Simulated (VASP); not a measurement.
# NbRh (Pmma) in VASP: notebook, part 2 of 2

VASP 6.6.1. The steps go on from the part before.

**3. Single point, PBEsol**

INCAR reads:

```
SYSTEM = NbRh
PREC = Accurate
ENCUT = 520
EDIFF = 1E-6
ISMEAR = 1
SIGMA = 0.1
LREAL = .FALSE.
LASPH = .TRUE.
NELM = 80
ALGO = Normal
ISIF = 2
LWAVE = .FALSE.
LCHARG = .FALSE.
GGA = PS
NBANDS = 36
```

KPOINTS reads:

```
regular mesh
0
G
  5 9 5
  0 0 0
```

POSCAR reads:

```
NbRh
1.0
    4.5100000000      0.0000000000      0.0000000000
    0.0000000000      2.8130000000      0.0000000000
    0.0000000000      0.0000000000      4.8080000000
Nb Rh
2 2
Direct
    0.2500000000      0.0000000000      0.1820000000
    0.7500000000      0.0000000000      0.8180000000
    0.2500000000      0.5000000000      0.6720000000
    0.7500000000      0.5000000000      0.3280000000
```

Potentials or basis: VASP PAW PBE potentials, release 64 (Nb_sv, Rh_pv).

Run with:

```
$ cat potpaw_PBE.64/Nb_sv/POTCAR potpaw_PBE.64/Rh_pv/POTCAR > POTCAR
$ mpirun -np 1 vasp_std > vasp.out
```

OUTCAR:

```text
SYSTEM = NbRh
   PREC = Accurate
   ENCUT = 520
   EDIFF = 1E-6
   ISMEAR = 1
   LREAL = .FALSE.
   LASPH = .TRUE.
   NELM = 80
   ISIF = 2
   GGA = PS

 ion  position               nearest neighbor table
   1  0.250  0.000  0.182-   3 2.74   3 2.74   4 2.75   4 2.75   4 2.75   4 2.75   3 2.83   3 2.83
                             2 2.85   2 2.85
   2  0.750  0.000  0.818-   4 2.74   4 2.74   3 2.75   3 2.75   3 2.75   3 2.75   4 2.83   4 2.83
                             1 2.85   1 2.85
   3  0.250  0.500  0.672-   1 2.74   1 2.74   2 2.75   2 2.75   2 2.75   2 2.75   4 2.80   4 2.80
                             1 2.83   1 2.83
   4  0.750  0.500  0.328-   2 2.74   2 2.74   1 2.75   1 2.75   1 2.75   1 2.75   3 2.80   3 2.80
                             2 2.83   2 2.83

  LATTYP: Found a simple orthorhombic cell.
 ALAT       =     2.8130000000
 B/A-ratio  =     1.6032705297
 C/A-ratio  =     1.7092072520

  Lattice vectors:

 A1 = (   0.0000000000,  -2.8130000000,   0.0000000000)
 A2 = (   4.5100000000,   0.0000000000,   0.0000000000)
 A3 = (   0.0000000000,   0.0000000000,   4.8080000000)

Analysis of symmetry for initial positions (statically):
=====================================================================
 Subroutine PRICEL returns:
 Original cell was already a primitive cell.

 Routine SETGRP: Setting up the symmetry group for a
 simple orthorhombic supercell.

 Subroutine GETGRP returns: Found  8 space group operations
 (whereof  4 operations were pure point group operations)
 out of a pool of  8 trial point group operations.

The static configuration has the point symmetry C_2h.
 The point group associated with its full space group is D_2h.

Analysis of symmetry for dynamics (positions and initial velocities):
=====================================================================
 Subroutine PRICEL returns:
 Original cell was already a primitive cell.

 Routine SETGRP: Setting up the symmetry group for a
 simple orthorhombic supercell.

[... 123 lines left out ...]
   EFERMI =   0.00;   METHOD = LEGACY
   ISMEAR =     1;   SIGMA  =   0.10  broadening in eV -4-tet -1-fermi 0-gaus
   EFERMI_NEDOS =   21; number of points for ismear=-14 and -15
   IALGO  =     38    algorithm
   IMIX   =      4    mixing-type and parameters
     AMIX     =   0.40;   BMIX     =  1.00
     AMIX_MAG =   1.60;   BMIX_MAG =  1.00
  volume/ion in A,a.u.               =      15.25       102.91
  Fermi-wavevector in a.u.,A,eV,Ry     =   1.591111  3.006765 34.444993  2.531636
  Thomas-Fermi vector in A             =   2.689702
   LORBIT       =      0    0 simple, 1 ext, 2 COOP (PROOUT), +10 PAW based schemes
   GGA     = PS    functional components
   LHFCALC =     F    Hartree Fock is set to
   AEXX    =    0.0000 exact exchange contribution
   IVDW    =     0    specifies the selected vdW correction
   LEPSILON=     F    determine dielectric tensor
   LRPA    =     F    only Hartree local field effects (RPA)
 non-spin polarized calculation
 Methfessel and Paxton  Order N= 1 SIGMA  =   0.10
  energy-cutoff  :      520.00
  volume of cell :       61.00
 maximum number of plane-waves:      1659
 NGX is ok and might be reduce to    36
   NGX = 17   NGY = 11   NGZ = 17

 number of electron      55.9999996 magnetization

 Free energy of the ion-electron system (eV)
  ---------------------------------------------------
  ext. energy  EPLUGINS =         0.00000000
  ---------------------------------------------------
  free energy    TOTEN  =       -39.72667774 eV

  energy without entropy =      -39.72648980  energy(sigma->0) =      -39.72661509

 E-fermi :  12.1320     XC(G=0): -13.5535

 val. band max:       12.1264928545   @ k =   0.0000   0.1111   0.2000
 cond. band min:      12.1324815423   @ k =   0.0000   0.1111   0.0000
 fundamental gap:      0.0059886877
 Fermi energy:        12.1320262247

 k-point     1 :       0.0000    0.0000    0.0000
  band No.  band energies     occupation
      1     -42.6031      2.00000
      2     -42.4907      2.00000
      3     -34.3296      2.00000
      4     -34.2919      2.00000
      5     -34.2097      2.00000
      6     -34.1588      2.00000
[... 925 lines left out ...]
     35      15.8732      0.00000
     36      16.0622      0.00000

 [... further k-points ...]
[... 5 lines left out ...]
  --------------------------------------------------------------------------------------
  -------------------------------------------------------------------------------------
  Total        0.3460880     -0.9321593      2.0365265      0.0000000      0.0000000      0.0000000
  in kB        9.0904714    -24.4844286     53.4921338      0.0000000      0.0000000      0.0000000
  external PRESSURE =      12.6993922 kB  Pullay stress =       0.0000000 kB

 VOLUME and BASIS-vectors are now :
 -----------------------------------------------------------------------------
  energy-cutoff  :      520.00
  volume of cell :       61.00
      direct lattice vectors                 reciprocal lattice vectors
     4.510000000  0.000000000  0.000000000     0.221729490  0.000000000  0.000000000
     0.000000000  2.813000000  0.000000000     0.000000000  0.355492357  0.000000000
     0.000000000  0.000000000  4.808000000     0.000000000  0.000000000  0.207986689

 POSITION                                       TOTAL-FORCE (eV/Angst)
 -----------------------------------------------------------------------------------
      1.12750      0.00000      0.87506         0.000000      0.000000      0.376972
      3.38250      0.00000      3.93294         0.000000      0.000000     -0.376972
      1.12750      1.40650      3.23098        -0.000000     -0.000000      0.697176
      3.38250      1.40650      1.57702         0.000000      0.000000     -0.697176
 -----------------------------------------------------------------------------------
    total drift:                                0.000000     -0.000000     -0.000000

  FREE ENERGIE OF THE ION-ELECTRON SYSTEM (eV)
  ---------------------------------------------------
  free  energy   TOTEN  =       -39.7266777385 eV

  energy  without entropy=      -39.7264898042  energy(sigma->0) =      -39.72661509
```

Run time: 42 s. Hardware: 1 thread of Intel Xeon 6975P-C (Granite Rapids), shared host; peak memory 0.22 GiB.

What came out:

```
Free energy            : -39.7267 eV
Pressure               : 1.3 GPa
Largest force          : 0.697 eV/Å
Band gap on the k mesh : zero (band 28 reaches 13.06 eV, above the bottom of band 29 at 11.03 eV)
```

Forces on the atoms (eV/Å):
```
Nb   0.000  0.000  0.377
Nb   0.000  0.000 -0.377
Rh   0.000  0.000  0.697
Rh   0.000  0.000 -0.697
```

Stress tensor (GPa, compression positive):
```
 0.91  0.00  0.00
 0.00 -2.45  0.00
 0.00  0.00  5.35
```

Levels at points of the mesh, in eV from the Fermi level:
```tsv
k point	band 24	band 25	band 26	band 27	band 28	band 29	band 30	band 31	band 32	band 33
(0.00, 0.00, 0.00)	-1.61	-1.56	-1.24	-0.61	-0.13	-0.13	0.29	1.46	3.05	3.41
```

Caveat: the PAW data sets were made with another functional, which shifts forces and pressure a little.

**4. Single point, r2SCAN**

POSCAR is that of step 3.

INCAR.step1 reads:

```
SYSTEM = NbRh
PREC     = Accurate       ! precision mode
ENCUT    = 520            ! plane-wave cutoff, eV
ISMEAR   = 1              ! smearing method
SIGMA    = 0.1            ! smearing width, eV
LREAL    = .FALSE.        ! projectors in reciprocal space
LASPH    = .TRUE.         ! aspherical terms in the spheres
NELM     = 80             ! most SCF steps
NBANDS   = 36             ! bands
GGA      = PE             ! functional
ALGO     = Normal         ! electronic algorithm
EDIFF    = 1E-4           ! SCF threshold, eV
LWAVE    = .TRUE.         ! write WAVECAR
LCHARG   = .FALSE.        ! write CHGCAR
```

INCAR.step2 reads:

```
SYSTEM = NbRh
PREC     = Accurate       ! precision mode
ENCUT    = 520            ! plane-wave cutoff, eV
EDIFF    = 1E-6           ! SCF threshold, eV
ISMEAR   = 1              ! smearing method
SIGMA    = 0.1            ! smearing width, eV
LREAL    = .FALSE.        ! projectors in reciprocal space
LASPH    = .TRUE.         ! aspherical terms in the spheres
NELM     = 80             ! most SCF steps
ALGO     = Normal         ! electronic algorithm
ISIF     = 2              ! what is computed and relaxed
LWAVE    = .FALSE.        ! write WAVECAR
LCHARG   = .FALSE.        ! write CHGCAR
METAGGA  = R2SCAN         ! meta-GGA
LMIXTAU  = .TRUE.       
NBANDS   = 36             ! bands
ISTART   = 1
```

KPOINTS is that of step 3.

Run with:

```
$ cat potpaw_PBE.64/Nb_sv/POTCAR potpaw_PBE.64/Rh_pv/POTCAR > POTCAR
$ cp INCAR.step1 INCAR
$ mpirun -np 1 vasp_std > vasp.out
$ cp INCAR.step2 INCAR
$ mpirun -np 1 vasp_std > vasp.out
```

Run time: 2 min. Hardware: 1 thread of Intel Xeon 6975P-C (Granite Rapids), shared host; peak memory 0.23 GiB.

The run converged. Its results:

- Free energy: -99.5506 eV
- Pressure: 6.6 GPa
- Largest force: 0.756 eV/Å
- Band gap on the k mesh: zero (band 28 reaches 13.20 eV, above the bottom of band 29 at 11.09 eV)

Forces on the atoms (eV/Å):
```
Nb   0.000  0.000  0.435
Nb   0.000  0.000 -0.435
Rh   0.000  0.000  0.756
Rh   0.000  0.000 -0.756
```

Stress tensor (GPa, compression positive):
```
 6.93  0.00  0.00
 0.00  2.06  0.00
 0.00  0.00 10.85
```

Levels at points of the mesh, in eV from the Fermi level:
| k point | band 24 | band 25 | band 26 | band 27 | band 28 | band 29 | band 30 | band 31 | band 32 | band 33 |
| --- | --- | --- | --- | --- | --- | --- | --- | --- | --- | --- |
| (0.00, 0.00, 0.00) | -1.73 | -1.68 | -1.38 | -0.65 | -0.18 | -0.17 | 0.32 | 1.45 | 3.18 | 3.54 |

Caveat: the PAW data sets were made with another functional, which shifts forces and pressure a little.

**5. Overview**

```csv
level,gap on the mesh (eV),pressure (GPa),largest force (eV/Å)
BLYP,none,20.4,0.78
PBEsol,none,1.3,0.70
r2SCAN,none,6.6,0.76
```

Alike in all rows: task single point; potentials or basis VASP PAW PBE potentials, release 64 (Nb_sv, Rh_pv); no spin polarisation; cell as given; k mesh 5 × 9 × 5; cutoff (eV) 520; smearing methfessel-paxton 0.1 eV.

Every run on the cell as given and a fine mesh finds a metal. The pressure there spans 1.3 GPa (PBEsol) to 20.4 GPa (BLYP); a positive pressure means that this level wants a larger cell, a negative one a smaller.

Caveats: the PAW data sets were made with another functional, which shifts forces and pressure a little.

Total energies depend on the potentials used, so only differences within one code and one set of settings carry meaning.
